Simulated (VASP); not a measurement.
# Hf7ScO16 (a cell with a defect) in VASP: a series of runs

The runs below take Hf7ScO16 (a cell with a defect) through single point, with PBE.

All numbers are computed with VASP 6.6.1; they aren't measurements. Logs are shortened: lines on timing, memory, paths and dates and some standing lists are left out, and cuts for length are marked.

### Step 1. The cell of the first run

The cell holds a defect, 24 atoms: a = 7.192 Å, b = 7.352 Å, c = 7.330 Å, α = 58.66°, β = 60.82°, γ = 60.52°.

### Step 2. Single point, PBE

INCAR

```
PREC     = Accurate       # precision mode
ENCUT    = 520            # plane-wave cutoff, eV
EDIFF    = 1E-6           # SCF threshold, eV
ISMEAR   = -1             # smearing method
SIGMA    = 0.01           # smearing width, eV
LREAL    = F              # projectors in reciprocal space
LASPH    = T              # aspherical terms in the spheres
NELM     = 120            # most SCF steps
ALGO     = Normal         # electronic algorithm
ISIF     = 2              # what is computed and relaxed
LWAVE    = F              # write WAVECAR
LCHARG   = F              # write CHGCAR
GGA      = PE             # functional
NBANDS   = 106            # bands
NELECT   = 178.0        
GGA_COMPAT= F
```

KPOINTS

```
regular mesh
0
Gamma
  1 1 1
```

POSCAR

```
Hf7ScO16
1.0
    0.0000000000      5.0697034780      5.1017273329
    5.2943205230      0.0000000000      5.1017273329
    5.2943205230      5.0697034780      0.0000000000
Hf Sc O
7 1 16
Direct
    0.2413130260      0.0065736235      0.0256979144
    0.2764041069      0.4724216630      0.9945365920
    0.7747062787      0.9731990572      0.4940276934
    0.2234921652      0.0258596956      0.5094890626
    0.7234346792      0.5274329288      0.0101484162
    0.2511273997      0.4942335858      0.4773615241
    0.7556072715      0.9943626521      0.9739158651
    0.7359172209      0.5070351398      0.5275796549
    0.0349017575      0.3285614533      0.0448358038
    0.5370217914      0.8394661799      0.5345340006
    0.4008490255      0.4611664304      0.6704779549
    0.9113703700      0.9647768815      0.1627384427
    0.1186859342      0.3804296145      0.3481648087
    0.6041248946      0.8890568929      0.8477810541
    0.3446443477      0.6506709632      0.1164702023
    0.8458759234      0.1450392918      0.6171172956
    0.1350736950      0.8606294917      0.4046623190
    0.6310016875      0.3592276947      0.9112635189
    0.4006982516      0.0907104198      0.1395412730
    0.9005587519      0.5931268221      0.6478905088
    0.2105106022      0.1620620412      0.7134584039
    0.7178297721      0.6640319514      0.2044315531
    0.0860312823      0.7872332993      0.8415038234
    0.5821867983      0.2866724786      0.3433783341
```

Potentials or basis: VASP PAW PBE potentials, release 64 (Hf_pv, Sc_sv, O).

On the command line:

```bash
> cat potpaw_PBE.64/Hf_pv/POTCAR potpaw_PBE.64/Sc_sv/POTCAR potpaw_PBE.64/O/POTCAR > POTCAR
> mpirun -np 1 vasp_gam > vasp.out
```

OUTCAR:

```text
PREC = Accurate
   ENCUT = 520
   EDIFF = 1E-6
   ISMEAR = -1
   LREAL = F
   LASPH = T
   NELM = 120
   ISIF = 2
   GGA = PE
   NELECT = 178.0

 ion  position               nearest neighbor table
   1  0.241  0.007  0.026-  21 2.03   9 2.12  19 2.14  15 2.14  12 2.19  14 2.21  17 2.26   3 3.44
                             2 3.44   6 3.49   7 3.49   5 3.53   4 3.56   7 3.74   6 3.74   4 3.78
   2  0.276  0.472  0.995-  23 2.04  18 2.12  11 2.12  13 2.13  15 2.24   9 2.25  19 2.27   8 3.41
                             1 3.44   4 3.48   5 3.49   7 3.52   6 3.54   5 3.74   4 3.75   6 3.80
   3  0.775  0.973  0.494-  24 2.04  14 2.14  17 2.15  12 2.15  10 2.20  16 2.22  20 2.26   1 3.44
                             8 3.45   5 3.48   4 3.49   6 3.51   7 3.53   4 3.74   5 3.75   7 3.80
   4  0.223  0.026  0.509-  10 2.02  13 2.12  21 2.14  17 2.16  23 2.21  16 2.25  19 2.26   6 3.43
                             7 3.43   2 3.48   3 3.49   8 3.56   1 3.56   3 3.74   2 3.75   1 3.78
   5  0.723  0.527  0.010-   9 2.04  22 2.10  14 2.16  18 2.17  20 2.21  24 2.23  15 2.25   7 3.42
                             6 3.45   3 3.48   2 3.49   1 3.53   8 3.57   2 3.74   3 3.75   1 3.80
   6  0.251  0.494  0.477-  11 2.02  20 2.13  15 2.15  24 2.16  21 2.20  17 2.23  13 2.23   4 3.43
                             5 3.45   1 3.49   8 3.50   3 3.51   2 3.54   1 3.74   2 3.80   3 3.83
   7  0.756  0.994  0.974-  12 2.04  16 2.13  19 2.14  23 2.15  22 2.18  18 2.23  14 2.28   5 3.42
                             4 3.43   8 3.47   1 3.49   2 3.52   3 3.53   1 3.74   3 3.80   2 3.82
   8  0.736  0.507  0.528-  22 2.07  10 2.15  16 2.18  20 2.22  11 2.23  18 2.28  13 2.32   2 3.41
                             3 3.45   7 3.47   6 3.50   4 3.56   5 3.57
   9  0.035  0.329  0.045-   5 2.04   1 2.12   2 2.25
  10  0.537  0.839  0.535-   4 2.02   8 2.15   3 2.20
  11  0.401  0.461  0.670-   6 2.02   2 2.12   8 2.23
  12  0.911  0.965  0.163-   7 2.04   3 2.15   1 2.19
  13  0.119  0.380  0.348-   4 2.12   2 2.13   6 2.23   8 2.32
  14  0.604  0.889  0.848-   3 2.14   5 2.16   1 2.21   7 2.28
  15  0.345  0.651  0.116-   1 2.14   6 2.15   2 2.24   5 2.25
  16  0.846  0.145  0.617-   7 2.13   8 2.18   3 2.22   4 2.25
  17  0.135  0.861  0.405-   3 2.15   4 2.16   6 2.23   1 2.26
  18  0.631  0.359  0.911-   2 2.12   5 2.17   7 2.23   8 2.28
  19  0.401  0.091  0.140-   1 2.14   7 2.14   4 2.26   2 2.27
  20  0.901  0.593  0.648-   6 2.13   5 2.21   8 2.22   3 2.26
  21  0.211  0.162  0.713-   1 2.03   4 2.14   6 2.20
  22  0.718  0.664  0.204-   8 2.07   5 2.10   7 2.18
  23  0.086  0.787  0.842-   2 2.04   7 2.15   4 2.21
  24  0.582  0.287  0.343-   3 2.04   6 2.16   5 2.23

  LATTYP: Found a face centered orthorhombic cell.
 ALAT       =    10.1394069560
 B/A-ratio  =     1.0063167116
 C/A-ratio  =     1.0443057559

  Lattice vectors:

 A1 = (  -5.2943205230,   0.0000000000,  -5.1017273329)
 A2 = (  -5.2943205230,   5.0697034780,   0.0000000000)
 A3 = (   0.0000000000,   5.0697034780,  -5.1017273329)
[... 159 lines left out ...]
   NUPDOWN=      -1.0000    fix difference up-down
   EMIN   =  10.00;   EMAX   =-10.00  energy-range for DOS
   EFERMI =   0.00;   METHOD = LEGACY
   ISMEAR =    -1;   SIGMA  =   0.01  broadening in eV -4-tet -1-fermi 0-gaus
   EFERMI_NEDOS =   21; number of points for ismear=-14 and -15
   IALGO  =     38    algorithm
   IMIX   =      4    mixing-type and parameters
     AMIX     =   0.40;   BMIX     =  1.00
     AMIX_MAG =   1.60;   BMIX_MAG =  1.00
  volume/ion in A,a.u.               =      11.41        77.01
  Fermi-wavevector in a.u.,A,eV,Ry     =   1.418082  2.679787 27.360743  2.010958
  Thomas-Fermi vector in A             =   2.539245
   LORBIT       =      0    0 simple, 1 ext, 2 COOP (PROOUT), +10 PAW based schemes
   GGA     = PE    functional components
   LHFCALC =     F    Hartree Fock is set to
   AEXX    =    0.0000 exact exchange contribution
   IVDW    =     0    specifies the selected vdW correction
   LEPSILON=     F    determine dielectric tensor
   LRPA    =     F    only Hartree local field effects (RPA)
 non-spin polarized calculation
  energy-cutoff  :      520.00
  volume of cell :      273.87
 maximum number of plane-waves:      3694
 NGX is ok and might be reduce to    54
   NGX = 27   NGY = 27   NGZ = 27

 number of electron     177.9999997 magnetization

 Free energy of the ion-electron system (eV)
  ---------------------------------------------------
  ext. energy  EPLUGINS =         0.00000000
  ---------------------------------------------------
  free energy    TOTEN  =      -232.80644529 eV

  energy without entropy =     -232.80644529  energy(sigma->0) =     -232.80644529

 E-fermi :   3.6113     XC(G=0): -11.5381

 val. band max:        3.2997404753   @ k =   0.0000   0.0000   0.0000
 cond. band min:       7.7200708158   @ k =   0.0000   0.0000   0.0000
 fundamental gap:      4.4203303404
 Fermi energy:         3.6113263564

 k-point     1 :       0.0000    0.0000    0.0000
  band No.  band energies     occupation
      1     -44.5160      2.00000
      2     -26.5072      2.00000
      3     -26.4907      2.00000
      4     -26.4866      2.00000
      5     -26.4705      2.00000
      6     -26.3865      2.00000
[... 93 lines left out ...]
    100       8.7898      0.00000
    101       8.8513      0.00000
 [bands above 101 left out]

------------------------ aborting loop because EDIFF is reached ----------------------------------------

  FORCE on cell =-STRESS in cart. coord.  units (eV):
  Direction    XX          YY          ZZ          XY          YZ          ZX
  --------------------------------------------------------------------------------------
  -------------------------------------------------------------------------------------
  Total        3.2913015      3.3902087      3.7439076     -0.5008614     -0.1737903     -0.4013856
  in kB       19.2547649     19.8333914     21.9025999     -2.9301382     -1.0167077     -2.3481855
  external PRESSURE =      20.3302521 kB  Pullay stress =       0.0000000 kB

 VOLUME and BASIS-vectors are now :
 -----------------------------------------------------------------------------
  energy-cutoff  :      520.00
  volume of cell :      273.87
      direct lattice vectors                 reciprocal lattice vectors
     0.000000000  5.069703478  5.101727333    -0.094440825  0.098625098  0.098006022
     5.294320523  0.000000000  5.101727333     0.094440825 -0.098625098  0.098006022
     5.294320523  5.069703478  0.000000000     0.094440825  0.098625098 -0.098006022

 POSITION                                       TOTAL-FORCE (eV/Angst)
 -----------------------------------------------------------------------------------
      0.17086      1.35367      1.26465         0.043853      0.076749      0.450759
      7.76655      6.44329      3.82030         0.003361      0.029198      0.291875
      7.76797      6.43211      8.91734        -0.013563      0.027822      0.315506
      2.83431      3.71600      1.27213        -0.209993     -0.135213      0.321145
      2.84613      3.71905      6.38159        -0.130382     -0.085640      0.272084
      5.14394      3.69322      3.80263        -0.061421     -0.047784      0.333618
[... 16 lines left out ...]
      8.62306      4.70233      4.45516        -0.035560      0.057268     -0.004511
      3.33569      4.69234      4.43268        -0.037019      0.028317     -0.000050
 -----------------------------------------------------------------------------------
    total drift:                                0.000749     -0.000251      0.000168

  FREE ENERGIE OF THE ION-ELECTRON SYSTEM (eV)
  ---------------------------------------------------
  free  energy   TOTEN  =      -232.8064452932 eV

  energy  without entropy=     -232.8064452932  energy(sigma->0) =     -232.80644529
```

OSZICAR:

```text
N       E                     dE             d eps       ncg     rms          rms(c)
DAV:   1     0.233573613372E+04    0.23357E+04   -0.10995E+05   212   0.183E+03
DAV:   2    -0.219951283467E+02   -0.23577E+04   -0.22604E+04   268   0.546E+02
DAV:   3    -0.269132468612E+03   -0.24714E+03   -0.24328E+03   260   0.177E+02
DAV:   4    -0.279269294009E+03   -0.10137E+02   -0.10102E+02   328   0.409E+01
DAV:   5    -0.279376546649E+03   -0.10725E+00   -0.10694E+00   264   0.377E+00    0.136E+02
DAV:   6    -0.233303206088E+03    0.46073E+02   -0.25945E+02   296   0.485E+01    0.119E+02
DAV:   7    -0.232968993315E+03    0.33421E+00   -0.13619E+01   304   0.140E+01    0.757E+01
DAV:   8    -0.232926087524E+03    0.42906E-01   -0.20851E+00   312   0.703E+00    0.166E+01
DAV:   9    -0.232807532347E+03    0.11856E+00   -0.57854E-01   296   0.325E+00    0.443E+00
DAV:  10    -0.232806660410E+03    0.87194E-03   -0.44372E-02   296   0.795E-01    0.103E+00
DAV:  11    -0.232806001303E+03    0.65911E-03   -0.64078E-03   264   0.352E-01    0.402E-01
DAV:  12    -0.232806313796E+03   -0.31249E-03   -0.19242E-03   328   0.163E-01    0.116E-01
DAV:  13    -0.232806412521E+03   -0.98725E-04   -0.24034E-04   312   0.663E-02    0.945E-02
DAV:  14    -0.232806441353E+03   -0.28832E-04   -0.56953E-05   248   0.269E-02    0.259E-02
DAV:  15    -0.232806444828E+03   -0.34750E-05   -0.71166E-06   248   0.103E-02    0.108E-02
DAV:  16    -0.232806445293E+03   -0.46544E-06   -0.10474E-06   152   0.560E-03
   1 F= -.23280645E+03 E0= -.23280645E+03  d E =-.188526E-13
```

stdout:

```text
POSCAR found type information on POSCAR HfScO
 POSCAR found :  3 types and      24 ions
 scaLAPACK will be used
 -----------------------------------------------------------------------------
|                                                                             |
|                                                                             |
|     You have a (more or less) 'large supercell' and for larger cells it     |
|     might be more efficient to use real-space projection operators.         |
|     Therefore, try LREAL= Auto in the INCAR file.                           |
|     Mind: For very accurate calculation, you might also keep the            |
|     reciprocal projection scheme (i.e. LREAL=.FALSE.).                      |
|                                                                             |
 -----------------------------------------------------------------------------

 LDA part: xc-table for (Slater+PW92), standard interpolation
 POSCAR, INCAR and KPOINTS ok, starting setup
 FFT: planning ... GRIDC
 FFT: planning ... GRID_SOFT
 FFT: planning ... GRID
 WAVECAR not read
 entering main loop
 the old and the new charge density differ
 old charge density:   177.00000 new  178.00000
    0.136E+02
```

Run time: 76 s. Hardware: 1 thread of Intel Xeon 8481C, shared host; peak memory 0.41 GiB.

Results:

```
Free energy   : -232.8064 eV
Largest force : 0.459 eV/Å
```

Forces in eV/Å, atoms in the order of the input:
```
Hf   0.044  0.077  0.451
Hf   0.003  0.029  0.292
Hf  -0.014  0.028  0.316
Hf  -0.210 -0.135  0.321
Hf  -0.130 -0.086  0.272
Hf  -0.061 -0.048  0.334
Hf  -0.041 -0.004  0.291
Sc  -0.063  0.044  0.340
O    0.088 -0.012 -0.071
O    0.287 -0.107 -0.008
O    0.038 -0.067 -0.402
O   -0.046  0.009 -0.183
O   -0.168  0.232 -0.131
O   -0.044  0.117 -0.228
O    0.121 -0.015 -0.108
O   -0.005  0.119 -0.256
O    0.012 -0.063 -0.252
O    0.108  0.057 -0.356
O    0.031 -0.159 -0.114
O    0.134 -0.001  0.023
O    0.024  0.071 -0.331
O   -0.035 -0.173 -0.196
O   -0.036  0.057 -0.005
O   -0.037  0.028  0.000
```

Caveat: the k points lie up to 1.06 Å⁻¹ apart, too coarse for converged energies, forces and pressures; the cell carries a net charge on a neutralising background, which shifts energy and pressure; the cell is charged against a uniform background, so pressure and absolute levels hang on convention; spin-orbit coupling is left out, which moves the levels of the heavy elements.

[end of part 1 of 2]
